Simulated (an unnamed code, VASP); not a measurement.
# Cross-check of AlAs between VASP and the unnamed code, part 2 of 2

Aim: how closely do two programs agree when they are given the same cell, functional and k mesh? The cell is taken from a series of runs on this material, whose earlier steps may have relaxed, scaled, displaced or heated it; both programs get it as it stands.

VASP 6.6.1 and the unnamed code.

So far: The structure; VASP: zone-centre phonons, LDA.

### Step 3. The unnamed code: zone-centre phonons, LDA

Level of this step: the unnamed code beside VASP: Kohn-Sham DFT, plane waves, LDA (unnamed code).

The unnamed code runs on its PAW soft_1 files.

The same cell, functional (in two slightly different forms) and mesh now go to the unnamed code, which takes its cutoff from its data sets.

File input.yaml:

```yaml
crystal:
  lattice:
    - [-0.0288389564, 2.7869869348, 2.8417534101]
    - [2.7869869348, -0.0288389564, 2.8417534101]
    - [2.7581479784, 2.7581479784, 0.0]
  atoms:
    - { symbol: Al, position: [0.0015723852, 0.0015723852, -0.0015723852] }
    - { symbol: As, position: [0.7484276148, 0.7484276148, 0.7515723852] }
kpoints:
  mp_grid: { grid: [12, 12, 12] }
hamiltonian:
  xc: lda
  pseudopotentials: { kind: paw, paw: { folder: soft_1 }, xc_functional: pbe }
scf:
  occupations: { method: fixed }
output:
  eigenvalues: true
phonons:
  method: dfpt
```

The run is started by

```sh
> dft run input.yaml --threads 4 --pin off --max-ram 10240MiB --backend cpu --events-out ev --progress --plain --runs-dir out
```

Numbers of over 12 decimals in the logs are rounded to 6 here.

The program printed:

```text
zone centre: on kpoints.mp_grid the ground state, and the responses unless they are solved on pairs of k-points, stand on 476 of the mesh's 1728 k-points, reduced under 2 symmetry operations, with k and −k counted as one. Each operation leaves every solved displacement unchanged or reverses it
Engine: dft, aarch64-unknown-linux-gnu
Pseudopotentials: kind: paw
Pseudopotential: Al, paw, valence charge 3, recommended cutoff 420 eV (normal), soft_1/Al.paw
Pseudopotential: As, paw, valence charge 15, recommended cutoff 420 eV (normal), soft_1/As.paw
Functional definition: SPW92
  exchange = slater_x
  correlation = pw_c
Crystal: 2 atoms, lattice volume = 44.141 Å³
Basis set: ecut = 420 eV, 881 PW (Γ), exchange–correlation on 54×54×54 points (8 copies of the dense FFT grid, shifted against one another)
Bands: 13, of which v1, the nominal top of the filled ones, is band 9 counted from 1 (8 counted from 0)
Symmetry: 4 space group operations
k-points: 476 of 1728 (irreducible under 2 space group operations, time reversal used)
Non-local potential: Al, projectors of the file, l = 0: 2, l = 1: 2, l = 2: 1
Non-local potential: As, projectors of the file, l = 0: 2, l = 1: 2, l = 2: 3, l = 3: 1
PAW form: soft (Blöchl's): semilocal exchange-correlation on the pseudo side does not see the compensation charge
PAW frozen core: Al, regenerated for the run's functional, and the local potential with it (the file was generated under x = pbe(κ = 0.804, μ = 0.219515), c = pbe(β = 0.066725))
PAW frozen core: As, regenerated for the run's functional, and the local potential with it (the file was generated under x = pbe(κ = 0.804, μ = 0.219515), c = pbe(β = 0.066725))
PAW one-centre angular grid: Al, 110 points (default); XC on 64 Gauss nodes
PAW one-centre angular grid: As, 590 points (default); XC on 64 Gauss nodes
Initial density: superposition of atomic densities (chi_scale 0.1, normalization cell, long waves kept (reshape's long-wave potential 0.00 eV rms))
Initial wavefunctions: pseudopotential atomic-orbital guess
Functional: x = slater, c = lda
SCF iter   1: F=—  HF=-5287.759527 eV  |F-HF|=—  |Δ(HF+E_count)|=         —  Δρ=3.84e-2  dr2=7.78e-1  ethr=3.10e-3  ⟨swp⟩=4.6  Hψ=31878  notcnv=0  defer=840
preconditioner: auto → none  [insulator: Δε(μ)=1.736 eV  Ē_g=10.270 eV  n_scr=14 (ndim 8)  ℏωp=15.8 eV  f_vac=0.000  ε∞_Penn≈3.4]
SCF iter   2: F=—  HF=-5287.519124 eV  |F-HF|=—  |Δ(HF+E_count)|=   2.40e-1  Δρ=1.60e-2  dr2=8.41e-2  ethr=3.10e-3  ⟨swp⟩=2.1  Hψ=11464  notcnv=0  defer=846
SCF iter   3: F=—  HF=-5287.493121 eV  |F-HF|=—  |Δ(HF+E_count)|=   2.60e-2  Δρ=4.24e-3  dr2=8.15e-3  ethr=4.67e-4  ⟨swp⟩=2.5  Hψ=11178  notcnv=0  defer=890
SCF iter   4: F=—  HF=-5287.489599 eV  |F-HF|=—  |Δ(HF+E_count)|=   3.52e-3  Δρ=9.35e-4  dr2=2.17e-4  ethr=4.53e-5  ⟨swp⟩=2.0  Hψ=11401  notcnv=0  defer=952
SCF iter   5: F=—  HF=-5287.489550 eV  |F-HF|=—  |Δ(HF+E_count)|=   4.87e-5  Δρ=1.68e-4  dr2=4.69e-6  ethr=1.20e-6  ⟨swp⟩=3.0  Hψ=9146  notcnv=0  defer=952
SCF iter   6: F=—  HF=-5287.489550 eV  |F-HF|=—  |Δ(HF+E_count)|=   3.89e-7  Δρ=2.12e-5  dr2=7.08e-8  ethr=2.61e-8  ⟨swp⟩=2.0  Hψ=10295  notcnv=0
SCF iter   7: F=—  HF=-5287.489550 eV  |F-HF|=—  |Δ(HF+E_count)|=   7.56e-8  Δρ=7.58e-7  dr2=1.71e-10  ethr=3.93e-10  ⟨swp⟩=2.0  Hψ=8999  notcnv=0
SCF iter   8: F=-5287.489550 eV  HF=-5287.489550 eV  |F-HF|=3.64e-12  |Δ(HF+E_count)|=  4.82e-11  Δρ=1.29e-7  dr2=4.56e-12  ethr=1.00e-12  ⟨swp⟩=7.4  Hψ=36426  notcnv=0
SCF 1 converged in 8 iterations: F = -5287.489550 eV  dr2 = 4.56e-12
  greatest PAW one-centre occupation: 0.999 electrons in one spin orbital (limit 2), on the As atom at site 1 (counted from 0), in its partial waves of l = 2
DFPT response loops at Γ: preconditioner auto → none (the input reference at scf.mixing.eps_inf says where Resta's filter doesn't serve); β = 0.50; Broyden in place of MSR1
SCF converged after 8 iterations
Free energy (F): -5287.489550 eV
Harris-Foulkes:  -5287.489550 eV  (|F-HF|=3.64e-12)
Internal energy: -5287.489550 eV  (E = F + TS)
E sigma→0 (E₀):  -5287.489550 eV
Fermi energy:    6.284841 eV
--- Per-component energies (eV) ---
  E_band       = -272.509540
  E_kinetic    = 122.095536
  E_local      = -2365.828473  (includes V_loc(G=0)·N_el)
  E_nonlocal   = -378.834872
  E_hartree    = 1288.226400
  E_xc         = -108.132967
  E_vxc        = -104.159732  (∫ρ·V_xc dr)
  E_paw        = -2377.627983  (= ΣΔE_a)
  E_vpaw       = -122.234697  (= ΣTr[D̂ρ^β])
  E_aug_tail   = -0.000013  (compensation charges beyond the density's cutoff)
  E_ewald      = -1469.518123
  E_core_change = 2.130946  (= ΣΔE_core)
  E_smearing   = -0.000000  (= −TS)
  E_closure    = 0.000000  (closes the sum)
  Σ components = -5287.489550   (vs F -5287.489550, Δ=0.00e0)
--- Band table (eV; the first three rows and the last of 476) ---
  k-point 0: bands = [... 5 lower, -5.9058, 6.0856, 6.0943, 6.2848, 8.1998, 10.3404, 10.5073, 10.5858]
  k-point 1: bands = [... 5 lower, -5.8341, 5.4095, 6.0207, 6.0737, 8.7039, 10.4867, 10.6335, 10.7201]
  k-point 2: bands = [... 5 lower, -5.6249, 4.0724, 5.8420, 5.8546, 8.9177, 10.8149, 10.9170, 11.4915]
  k-point 475: bands = [... 5 lower, -3.9178, 0.5405, 3.8935, 4.1500, 7.5037, 8.5197, 16.5474, 16.6102]
--- Phonons (Γ-DFPT): 4 representative perturbations + reference, on 476 of 1728 k-points (Σ response iterations 13) ---
  k mesh reduced under 2 symmetry operations, with k and −k counted as one. Each operation leaves every solved displacement unchanged or reverses it
  ASR residual: 4.974e-5 → 0.000e0 eV/Å²; symmetrization residual: 2.149e-6 eV/Å²
  ASR residual per site (eV/Å²): 3.56e-5 4.97e-5
  Γ frequencies (cm⁻¹): 0.00 0.00 0.00 359.60 362.99 364.02
  non-analytic LO–TO correction: not included (Born effective charges unavailable; polar crystals: no LO–TO splitting at Γ)
```

Run time: 28 s. Hardware: 4 threads of Arm Neoverse V2, shared host; peak memory 0.98 GiB.

### Step 4. Comparison

Known differences besides the potentials themselves: fixed occupations in the unnamed code, narrow Gaussian smearing in VASP; the data sets hold 18 valence electrons in the unnamed code (on its PAW soft_1 files) and 8 in VASP; the cutoff is 420 eV in the unnamed code and 500 eV in VASP; VASP's log shows a relativistic correction to its local exchange, the unnamed code's none. Total energies have different zeros and are not compared.

Compared:

| quantity | unnamed code | VASP | difference |
| --- | --- | --- | --- |
| optical mode 1 (cm⁻¹) | 359.6 | 362.0 | -0.66 % |
| optical mode 2 (cm⁻¹) | 363.0 | 365.4 | -0.65 % |
| optical mode 3 (cm⁻¹) | 364.0 | 366.5 | -0.67 % |

Modes are paired by rising frequency, not by their patterns, so a pair may set unlike modes beside each other; they are those without the splitting of longitudinal modes.

### Step 5. Results

| Item | Value |
| --- | --- |
| r.m.s. difference of the optical zone-centre modes, each program's sorted by frequency (zone-centre phonons, LDA) | 2.4 cm⁻¹ |
| difference in optical mode 3 (zone-centre phonons, LDA) | -0.7 % |

In words: The r.m.s. difference of the optical zone-centre modes, each program's sorted by frequency is 2.4 cm⁻¹ (zone-centre phonons, LDA). The data sets hold unlike numbers of valence electrons (18 in the unnamed code and 8 in VASP), so part of the differences may come from the potentials. Among the rows given in per cent, the largest difference of the zone-centre phonons, LDA pair is in optical mode 3, -0.7 %. How closely two codes agree says nothing of how well the functional describes the real material.

[Lines on the potential files, build, host, timing and source positions are cut from VASP's logs without a mark.]

[Logs are printed without paths, hosts, clocks, repeated set-up lines and the standing remarks that a program may print on its own settings, such as how far it seeks lower states.]

[Hosts, paths, dates, database ids (printed as entryN), source tags and the programs' standing remarks are cut or masked in the printed files.]

[VASP runs that did not converge can be left out without a line of their own.]
